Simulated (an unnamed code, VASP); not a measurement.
## TiS2 in two plane-wave programs

One calculation is typed for both programs; each brings its own data sets. How far apart do they land? Of the first pair: The structure shown is the start of the unnamed-code relaxation below; VASP solves that cell, so the two are compared at the walk's first step.

Calculated with the unnamed code; plane waves, with VASP 6.6.1 beside it; PBE.

### Step 1. The structure

The cell holds 3 atoms: 1 Ti and 2 S. Cell: a = 3.412 Å, b = 3.412 Å, c = 29.495 Å, α = 90.0°, β = 90.0°, γ = 120.0°. It derives from TiS2. As first built, before any earlier steps moved the atoms or strained the cell (in the runner's words): one layer cut from layered TiS2 (space group P-3m1). Vacuum lies along c. The height across the vacuum is the one that the program set for its solve, not the one typed.

### Step 2. The unnamed code: relaxation, PBE

The unnamed code runs on its default PAW (the set named soft_2) files.

The two programs are compared at the cell with which this relaxation starts, whose forces are those of its first step.

Input file input.yaml:

```yaml
crystal:
  lattice:
    - [3.412, 0.0, 0.0]
    - [-1.706, 2.95487868, 0.0]
    - [0.0, 0.0, 18.8475]
  atoms:
    - { symbol: Ti, position: [0.0, 0.0, 0.5] }
    - { symbol: S, position: [0.33333333, 0.66666667, 0.42445948] }
    - { symbol: S, position: [0.66666667, 0.33333333, 0.57554052] }
  periodic: [true, true, false]
kpoints:
  mp_grid: { grid: [9, 9, 1] }
scf:
  occupations: { method: fermi_dirac, width: 0.05 }
hamiltonian:
  xc: pbe
  pseudopotentials: { kind: paw }
output:
  forces: true
  stress: true
relax:
  f_tol: 0.02
  max_steps: 50
  cell: {}
```

Launch:

```sh
$ dft run input.yaml --threads 4 --pin off --max-ram 8192MiB --backend cpu --events-out ev --progress --plain --runs-dir out
```

Numbers of over 12 decimals in the logs are rounded to 6 here.

Log:

```text
Warning: crystal.periodic: the lattice vector that does not repeat stood 0.000° off the slab's normal, 18.848 Å along it as the deck builds it. The run solves the slab on a vector along the normal, 29.495 Å long, with every atom where it was (on the deck's vector they left 16.00 Å outside them, and the widest stretch free of ions among them is 1.42 Å). A fractional position that the run reports is one of the run's ce [...]
crystal.periodic: the lattice vector that does not repeat stood 0.000° off the slab's normal, 18.848 Å along it as the deck builds it. The run solves the slab on a vector along the normal, 29.495 Å long, with every atom where it was (on the deck's vector they left 16.00 Å outside them, and the widest stretch free of ions among them is 1.42 Å). A fractional position that the run reports is one of the run's cell, which [...]
Engine: dft, x86_64-unknown-linux-gnu
Pseudopotentials: kind: paw
Pseudopotential: Ti, paw, valence charge 12, recommended cutoff 420 eV (normal), Ti.paw
Pseudopotential: S, paw, valence charge 6, recommended cutoff 420 eV (normal), S.paw
Functional definition: PBE
  parameter kappa = 0.804
  parameter beta = 0.066725
  exchange = pbe_x(kappa = kappa, mu = beta*pi^2/3)
  correlation = pbe_c(beta = beta)
Crystal: 3 atoms, lattice volume = 297.370 Å³
Basis set: ecut = 420 eV, 5835 PW (Γ), exchange–correlation on 48×48×400 points (8 copies of the dense FFT grid, shifted against one another)
Bands: 16, of which v1, the nominal top of the filled ones, is band 12 counted from 1 (11 counted from 0)
Symmetry: 12 space group operations
Space group: P-3m1 (ITA 164), of the structure as read, at distance tolerance 6.7e-5 Å
k-points: 12 of 81
Non-local potential: Ti, projectors of the file, l = 0: 3, l = 1: 2, l = 2: 3, l = 3: 1
Non-local potential: S, projectors of the file, l = 0: 2, l = 1: 2, l = 2: 2
PAW form: soft (Blöchl's): semilocal exchange-correlation on the pseudo side does not see the compensation charge
PAW one-centre angular grid: Ti, 590 points (default); XC on 64 Gauss nodes
PAW one-centre angular grid: S, 110 points (default); XC on 64 Gauss nodes
Initial density: superposition of atomic densities (neutral atoms: chi_scale 0, normalization atom), corrected by the library's trained network
Initial wavefunctions: pseudopotential atomic-orbital guess
Functional: x = pbe(κ = 0.804, μ = 0.219515), c = pbe(β = 0.066725)
SCF iter   1: F=—  HF=-4307.692521 eV  |F-HF|=—  |Δ(HF+E_count)|=         —  Δρ=1.31e-3  dr2=9.84e-3  ethr=1.77e-3  ⟨swp⟩=11.9  Hψ=1630  notcnv=0
preconditioner: auto → LDOS  [metal: Δε(μ)=0.101 eV  Ē_g=6.917 eV  σ=0.050 eV  W_gap=0.41  n_scr=16 (ndim 8)  ℏωp=8.6 eV  f_vac=0.772  D(μ)=0.63/eV (n_scr^D=4)  β→1.0]
SCF iter   2: F=—  HF=-4307.695409 eV  |F-HF|=—  |Δ(HF+E_count)|=   2.89e-3  Δρ=2.22e-3  dr2=3.48e-2  ethr=4.10e-5  ⟨swp⟩=3.6  Hψ=581  notcnv=0
SCF iter   3: F=—  HF=-4307.691711 eV  |F-HF|=—  |Δ(HF+E_count)|=   3.70e-3  Δρ=3.92e-4  dr2=1.11e-3  ethr=4.10e-5  ⟨swp⟩=2.2  Hψ=326  notcnv=0
SCF iter   4: F=—  HF=-4307.691572 eV  |F-HF|=—  |Δ(HF+E_count)|=   1.38e-4  Δρ=7.17e-5  dr2=2.61e-5  ethr=4.62e-6  ⟨swp⟩=2.7  Hψ=340  notcnv=0
SCF iter   5: F=—  HF=-4307.691434 eV  |F-HF|=—  |Δ(HF+E_count)|=   1.39e-4  Δρ=1.07e-5  dr2=5.85e-7  ethr=1.09e-7  ⟨swp⟩=2.8  Hψ=361  notcnv=0
SCF iter   6: F=-4307.691434 eV  HF=-4307.691434 eV  |F-HF|=9.57e-9  |Δ(HF+E_count)|=   4.70e-7  Δρ=2.38e-6  dr2=1.27e-8  ethr=4.17e-10  ⟨swp⟩=7.3  Hψ=975  notcnv=0
SCF 1 converged in 6 iterations: F = -4307.691434 eV  dr2 = 1.27e-8
  greatest PAW one-centre occupation: 0.999 electrons in one spin orbital (limit 2), on the Ti atom at site 0 (counted from 0), in its partial waves of l = 0
relax step   1: F+E_penalty+E_count = -4307.69143404 eV  Δ(F+E_penalty+E_count) = +0.000e0 eV  max|allowed force component| = 2.695e-2 eV/Å  Δτ_max = 0.0000 Å  P = -0.069 N/m  Ω = 297.370 Å³  fix = [c, alpha, beta]  reactions: c -0.000 N/m  (6 SCF iters, dr2 threshold 1.00e-7 eV, accepted)
[...]
relax step   2: F+E_penalty+E_count = -4307.69148826 eV  Δ(F+E_penalty+E_count) = -5.422e-5 eV  max|allowed force component| = 6.537e-3 eV/Å  Δτ_max = 0.0031 Å  P = -0.002 N/m  Ω = 297.478 Å³  energy of the carried Pulay correction = -1.136e-6 eV  fix = [c, alpha, beta]  reactions: c -0.000 N/m  (5 SCF iters, dr2 threshold 4.54e-8 eV, accepted)
[...]
relax step   3: F+E_penalty+E_count = -4307.69148897 eV  Δ(F+E_penalty+E_count) = -7.141e-7 eV  max|allowed force component| = 6.508e-3 eV/Å  Δτ_max = 0.0000 Å  P = -0.002 N/m  Ω = 297.478 Å³  fix = [c, alpha, beta]  reactions: c -0.000 N/m  stress off target by 2.33e-3 N/m on what of the cell is left free  SCF on the basis re-selected at this cell (its energy is not comparable with the rows above)  (6 SCF iters)
basis re-selected at this cell: Δ(F+E_penalty+E_count) = -7.141e-7 eV, ΔP = -0.000 N/m vs the last step (what re-selecting the basis moved, of the pressure what is left beyond the Pulay correction that the steps carried, after the strain that the cell walked since its last selection, with what the two solves' SCF thresholds leave and, on support functions, any second-order correction that the steps lacked; it is no m [...]
SCF converged after 6 iterations
Free energy (F): -4307.691489 eV
Harris-Foulkes:  -4307.691489 eV  (|F-HF|=3.64e-12)
Internal energy: -4307.685978 eV  (E = F + TS)
E sigma→0 (E₀):  -4307.688733 eV
Entropy (-TS):   -0.005511 eV (-1.837 meV/atom)
Fermi energy:    -5.784831 eV
--- Per-component energies (eV) ---
  E_band       = -540.931498
  E_kinetic    = 484.632517
  E_local      = -32612.526267  (includes V_loc(G=0)·N_el)
  E_nonlocal   = 62.602363
  E_hartree    = 16000.037080
  E_xc         = -292.131992
  E_vxc        = -297.329747  (∫ρ·V_xc dr)
  E_paw        = -2246.717443  (= ΣΔE_a)
  E_vpaw       = -178.384718  (= ΣTr[D̂ρ^β])
  E_aug_tail   = 0.000135  (compensation charges beyond the density's cutoff)
  E_ewald      = 14296.417630
  E_smearing   = -0.005511  (= −TS)
  E_closure    = 0.000000  (closes the sum)
  Σ components = -4307.691489   (vs F -4307.691489, Δ=0.00e0)
--- Forces (eV/Å), atoms counted from 1 ---
  atom   1  Ti     0.00000000     0.00000000     0.00000000
  atom   2  S      0.00000000     0.00000000    -0.00650809
  atom   3  S      0.00000000     0.00000000     0.00650809
  max |Σ_I F_I| component: 1.05e-30 eV/Å
--- 2D stress c σ (N/m, compression-positive) ---
       -0.002331       0.000000       0.000000
        0.000000      -0.002331       0.000000
        0.000000       0.000000      -0.000000
  P = ½ c Tr σ = -0.0023 N/m
--- Relaxed structure (2 steps of the walk, 2 accepted, 1 SCFs on fresh bases) ---
  F+E_penalty+E_count = -4307.69148897 eV   max|allowed force component| = 6.508e-3 eV/Å   (the final SCF, on the basis selected at the relaxed cell)
  cell:  # Å, volume = 297.4783 Å³
    - [3.412621, 0, 0]
    - [-1.706311, 2.955417, 0]
    - [0, 0, 29.495000]
  atoms:
    - { symbol: Ti, position: [0, 0, 0.319503] }
    - { symbol: S, position: [0.333333, 0.666667, 0.271338] }
    - { symbol: S, position: [0.666667, 0.333333, 0.367669] }
```

The job ended after 1.9 s (4 threads of AMD EPYC 9R45 (Zen 5), shared host; peak memory 0.63 GiB).

### Step 3. VASP: single point, PBE, start cell, pair 1

The same cell, functional, mesh and smearing now go to VASP, with its own data sets.

Lines of VASP's logs that name or quote its potential files are left out.

Input file INCAR:

```
SYSTEM = TiS2
PREC = Accurate
ENCUT = 400
EDIFF = 1E-06
NELM = 120
ISMEAR = -1
SIGMA = 0.05
LREAL = .FALSE.
ALGO = Normal
GGA = PE
NBANDS = 18
LASPH = .TRUE.
LORBIT = 11
LWAVE = .FALSE.
LCHARG = .FALSE.
ISIF = 2
LDIPOL = .TRUE.
IDIPOL = 3
DIPOL = 0.5 0.5 0.32
LVHAR = .TRUE.
GGA_COMPAT = .FALSE.
NELMDL = -8
```

Input file POSCAR:

```
TiS2
1.0
    3.4120000000      0.0000000000      0.0000000000
   -1.7060000000      2.9548790000      0.0000000000
    0.0000000000      0.0000000000     29.4950000000
Ti S
1 2
Direct
    0.0000000000      0.0000000000      0.3195033056
    0.3333333333      0.6666666667      0.2712324123
    0.6666666667      0.3333333333      0.3677741990
```

Input file KPOINTS:

```
Automatic mesh
0
Gamma
9 9 1
0 0 0
```

PAW data sets: Ti_sv and S (PBE family, release 64).

Launch:

```sh
$ mpirun -np 1 vasp_std
```

Log:

```text
[banner, memory and clock lines left out]
running    1 mpi-ranks, on    1 nodes
 distrk:  each k-point on    1 cores,    1 groups
 distr:  one band on    1 cores,    1 groups

 POSCAR found type information on POSCAR TiS
 POSCAR found :  2 types and       3 ions
 LDA part: xc-table for (Slater+PW92), standard interpolation
 POSCAR, INCAR and KPOINTS ok, starting setup
 FFT: planning ... GRIDC
 FFT: planning ... GRID_SOFT
 FFT: planning ... GRID
 WAVECAR not read
 entering main loop
       N       E                     dE             d eps       ncg     rms          rms(c)
DAV:   1     0.155488515260E+03    0.15549E+03   -0.99678E+03   536   0.839E+02
DAV:   2     0.293856564559E+00   -0.15519E+03   -0.15093E+03   592   0.229E+02
DAV:   3    -0.227549372387E+02   -0.23049E+02   -0.22948E+02   714   0.800E+01
DAV:   4    -0.238081235145E+02   -0.10532E+01   -0.10515E+01   620   0.168E+01
DAV:   5    -0.238686093084E+02   -0.60486E-01   -0.60474E-01   672   0.329E+00
DAV:   6    -0.238699075179E+02   -0.12982E-02   -0.12981E-02   646   0.472E-01
DAV:   7    -0.238699325987E+02   -0.25081E-04   -0.25080E-04   664   0.689E-02
DAV:   8    -0.238699329474E+02   -0.34869E-06   -0.34873E-06   644   0.809E-03    0.144E+01
DAV:   9    -0.209662566670E+02    0.29037E+01   -0.29393E+01   544   0.465E+01    0.110E+01
DAV:  10    -0.203692611534E+02    0.59700E+00   -0.18047E+01   550   0.323E+01    0.620E+00
DAV:  11    -0.200847695137E+02    0.28449E+00   -0.45506E+00   470   0.177E+01    0.344E+00
DAV:  12    -0.199632150577E+02    0.12155E+00   -0.52197E-01   492   0.590E+00    0.115E+00
DAV:  13    -0.199524071842E+02    0.10808E-01   -0.45288E-02   572   0.156E+00    0.622E-01
DAV:  14    -0.199570002175E+02   -0.45930E-02   -0.16081E-02   590   0.903E-01    0.665E-01
[...]
DAV:  22    -0.199501162278E+02   -0.57608E-04   -0.41249E-06   540   0.105E-02    0.532E-03
DAV:  23    -0.199501488286E+02   -0.32601E-04   -0.24666E-06   464   0.642E-03    0.343E-03
DAV:  24    -0.199501636020E+02   -0.14773E-04   -0.46206E-07   396   0.324E-03    0.257E-03
DAV:  25    -0.199501721526E+02   -0.85506E-05   -0.98216E-07   394   0.612E-03    0.230E-03
DAV:  26    -0.199501768539E+02   -0.47013E-05   -0.22861E-07   360   0.396E-03    0.133E-03
DAV:  27    -0.199501789981E+02   -0.21442E-05   -0.77416E-08   342   0.114E-03    0.491E-04
DAV:  28    -0.199501813251E+02   -0.23269E-05   -0.19325E-07   364   0.293E-03    0.953E-04
DAV:  29    -0.199501819290E+02   -0.60388E-06   -0.33306E-08   284   0.158E-03
   1 F= -.19950182E+02 E0= -.19947334E+02  d E =-.569596E-02
```

From OUTCAR (step 3):

```text
ion  position               nearest neighbor table
   1  0.000  0.000  0.320-   2 2.43   2 2.43   3 2.43   3 2.43   2 2.43   3 2.43
   2  0.333  0.667  0.271-   1 2.43   1 2.43   1 2.43
   3  0.667  0.333  0.368-   1 2.43   1 2.43   1 2.43

  LATTYP: Found a hexagonal cell.
 ALAT       =     3.4120000000
 C/A-ratio  =     8.6444900352

 Subroutine GETGRP returns: Found 12 space group operations
 (whereof  6 operations were pure point group operations)

The static configuration has the point symmetry C_3v.
 The point group associated with its full space group is D_3d.

 Found     12 irreducible k-points:

   k-points           NKPTS =     12   k-points in BZ     NKDIM =     12   number of bands    NBANDS=     18

   dimension x,y,z NGX =    24 NGY =   24 NGZ =  192
   dimension x,y,z NGXF=    48 NGYF=   48 NGZF=  384

   ENCUT  =  400.0 eV  29.40 Ry    5.42 a.u.   5.56  5.56 48.10*2*pi/ulx,y,z

   NELECT =      24.0000    total number of electrons

 k-points in reciprocal lattice and weights: Automatic mesh
   0.00000000  0.00000000  0.00000000       0.012
   0.11111111  0.00000000  0.00000000       0.074
   0.22222222  0.00000000  0.00000000       0.074
   0.33333333  0.00000000  0.00000000       0.074
   0.44444444  0.00000000  0.00000000       0.074
   0.11111111  0.11111111  0.00000000       0.074
   0.22222222  0.11111111  0.00000000       0.148
   0.33333333  0.11111111  0.00000000       0.148
   0.44444444  0.11111111  0.00000000       0.074
   0.22222222  0.22222222  0.00000000       0.074
   0.33333333  0.22222222  0.00000000       0.148
   0.33333333  0.33333333  0.00000000       0.025

 dipolmoment           0.000000      0.000000      0.000004 electrons x Angstroem

 average (electrostatic) potential at core
       1 -85.4551       2 -94.7368       3 -94.7368

 E-fermi :  -3.6114

 k-point     1 :       0.0000    0.0000    0.0000
  band No.  band energies     occupation
    ...
      8      -6.3591      2.00000
      9      -6.3591      2.00000
     10      -5.0293      2.00000
     11      -3.5984      0.87077
     12      -3.5984      0.87077
     13      -3.1677      0.00028
     14      -3.1677      0.00028
     15      -2.5434      0.00000
     16      -0.0231      0.00000
     17      -0.0231      0.00000
    ...

 k-point     2 :       0.1111    0.0000    0.0000
  band No.  band energies     occupation
    ...
      8      -6.7606      2.00000
      9      -6.3108      2.00000
     10      -4.7238      2.00000
     11      -4.6460      2.00000
     12      -4.1608      1.99997
     13      -3.0000      0.00001
     14      -2.6361      0.00000
     15      -2.2879      0.00000
     16      -0.4746      0.00000
     17      -0.1314      0.00000
    ...

 k-point     3 :       0.2222    0.0000    0.0000
  band No.  band energies     occupation
    ...
      8      -7.3459      2.00000
      9      -6.2253      2.00000
     10      -6.1544      2.00000
     11      -4.7194      2.00000
     12      -4.5970      2.00000
     13      -3.1758      0.00033
     14      -2.2053      0.00000
     15      -1.9687      0.00000
     16      -0.7846      0.00000
     17      -0.2434      0.00000
    ...

  Total       -0.1226887     -0.1226887     -0.1267430      0.0000000      0.0000000      0.0000000
  in kB       -0.6610253     -0.6610254     -0.6828690      0.0000000      0.0000000      0.0000000
  external PRESSURE =      -0.6683066 kB  Pullay stress =       0.0000000 kB

  energy-cutoff  :      400.00
  volume of cell :      297.37
      direct lattice vectors                 reciprocal lattice vectors
     3.412000000  0.000000000  0.000000000     0.293083236  0.169211667  0.000000000
    -1.706000000  2.954879000  0.000000000     0.000000000  0.338423333  0.000000000
     0.000000000  0.000000000 29.495000000     0.000000000  0.000000000  0.033904052

 POSITION                                       TOTAL-FORCE (eV/Angst)
 -----------------------------------------------------------------------------------
      0.00000      0.00000      9.42375        -0.000000     -0.000000      0.000000
     -0.00000      1.96992      8.00000        -0.000000     -0.000000      0.009928
      1.70600      0.98496     10.84750         0.000000      0.000000     -0.009928
 -----------------------------------------------------------------------------------
    total drift:                               -0.000000      0.000000      0.000265

  FREE ENERGIE OF THE ION-ELECTRON SYSTEM (eV)
  ---------------------------------------------------
  free  energy   TOTEN  =       -19.9501819290 eV

  energy  without entropy=      -19.9444859657  energy(sigma->0) =      -19.94733395

 vacuum level on the upper side and lower side of the slab         2.165         2.165

 total charge
# of ion       s       p       d       tot
------------------------------------------
    1        2.186   6.191   1.786  10.163
    2        1.355   2.374   0.000   3.729
    3        1.355   2.374   0.000   3.729
--------------------------------------------------
tot          4.897  10.939   1.786  17.621

[... 3 further parts left out ...]
```

This run has no spin polarisation, so a moment on Ti, if there is one, isn't seen. The gap is under twice the smearing width, so the edge states are partly filled and the run can't tell a small gap from a semimetal.

### Step 4. Differences

Known differences besides the potentials themselves: the unnamed code cuts the interaction across the vacuum, VASP repeats the sheet with a dipole correction (LDIPOL); the cutoff is 420 eV in the unnamed code and 400 eV in VASP. Total energies have different zeros and are not compared.

The largest component of a force difference here is 17 meV/Å. Where the cell holds vacuum, a pressure given here is an average over it and none of the material.

### Step 5. The unnamed code: relaxation, PBE

This run makes the geometry at which the two programs are then compared.

The structure compared here is the end of the unnamed-code relaxation.

This is the run of step 2 again, met here at its other cell.

### Step 6. VASP: single point, PBE, relaxed cell, pair 2

The same cell, functional, mesh and smearing now go to VASP, with its own data sets.

INCAR is that of step 3.

Input file POSCAR:

```
TiS2
1.0
    3.4126214881      0.0000000000      0.0000000000
   -1.7063107441      2.9554169022      0.0000000000
    0.0000000000      0.0000000000     29.4949998028
Ti S
1 2
Direct
    0.0000000000      0.0000000000      0.3195033078
    0.3333333333      0.6666666667      0.2713378813
    0.6666666667      0.3333333333      0.3676687342
```

KPOINTS is that of step 3.

Launch:

```sh
$ mpirun -np 1 vasp_std
```

Log:

```text
[... set-up lines as in an earlier step ...]
 entering main loop
       N       E                     dE             d eps       ncg     rms          rms(c)
DAV:   1     0.159479447003E+03    0.15948E+03   -0.96238E+03   528   0.830E+02
DAV:   2     0.114063363822E+01   -0.15834E+03   -0.15443E+03   588   0.230E+02
DAV:   3    -0.228318293837E+02   -0.23972E+02   -0.23910E+02   742   0.830E+01
DAV:   4    -0.237959583973E+02   -0.96413E+00   -0.96272E+00   612   0.159E+01
[...]
DAV:  27    -0.199501422588E+02   -0.19236E-05   -0.50086E-08   316   0.160E-03    0.789E-04
DAV:  28    -0.199501450855E+02   -0.28267E-05   -0.30135E-07   354   0.390E-03    0.981E-04
DAV:  29    -0.199501458496E+02   -0.76411E-06   -0.61481E-08   320   0.204E-03
   1 F= -.19950146E+02 E0= -.19947349E+02  d E =-.559374E-02
```

OUTCAR, selected parts (step 6):

```text
  Total       -0.0809757     -0.0809757     -0.0314725      0.0000000     -0.0000000     -0.0000000
  in kB       -0.4361238     -0.4361238     -0.1695064      0.0000000     -0.0000000     -0.0000000
  external PRESSURE =      -0.3472513 kB  Pullay stress =       0.0000000 kB

 POSITION                                       TOTAL-FORCE (eV/Angst)
 -----------------------------------------------------------------------------------
      0.00000      0.00000      9.42375        -0.000000      0.000000      0.000000
     -0.00000      1.97028      8.00311        -0.000000     -0.000000     -0.023521
      1.70631      0.98514     10.84439         0.000000      0.000000      0.023521
 -----------------------------------------------------------------------------------
    total drift:                               -0.000000      0.000000      0.000277

  FREE ENERGIE OF THE ION-ELECTRON SYSTEM (eV)
  ---------------------------------------------------
  free  energy   TOTEN  =       -19.9501458496 eV

  energy  without entropy=      -19.9445521139  energy(sigma->0) =      -19.94734898

[... 1 part as in an earlier step ...]

[... 2 further parts left out ...]
[key lines of the parts left out:]
E-fermi :  -3.6108
```

### Step 7. Side by side

The largest component of a force difference here is 17 meV/Å. Where the cell holds vacuum, a pressure given here is an average over it and none of the material.

### Step 8. What came out

| Property | Result |
| --- | --- |
| r.m.s. force difference (single point, PBE, start cell, pair 1) | 8.0 meV/Å |
| r.m.s. force difference (single point, PBE, relaxed cell, pair 2) | 8.0 meV/Å |

The r.m.s. force difference is 8.0 meV/Å (single point, PBE, start cell, pair 1), within the 12 meV/Å picked in this series as the mark of a large difference. How closely two codes agree says nothing of how well the functional describes the real material.

[Lines on the potential files, build, host, timing and source positions are cut from VASP's logs without a mark.]

[Logs are printed without paths, hosts, clocks, repeated set-up lines and the standing remarks that a program may print on its own settings, such as how far it seeks lower states.]

[Hosts, paths, dates, database ids (printed as entryN), source tags and the programs' standing remarks are cut or masked in the printed files.]

[VASP runs that did not converge can be left out without a line of their own.]
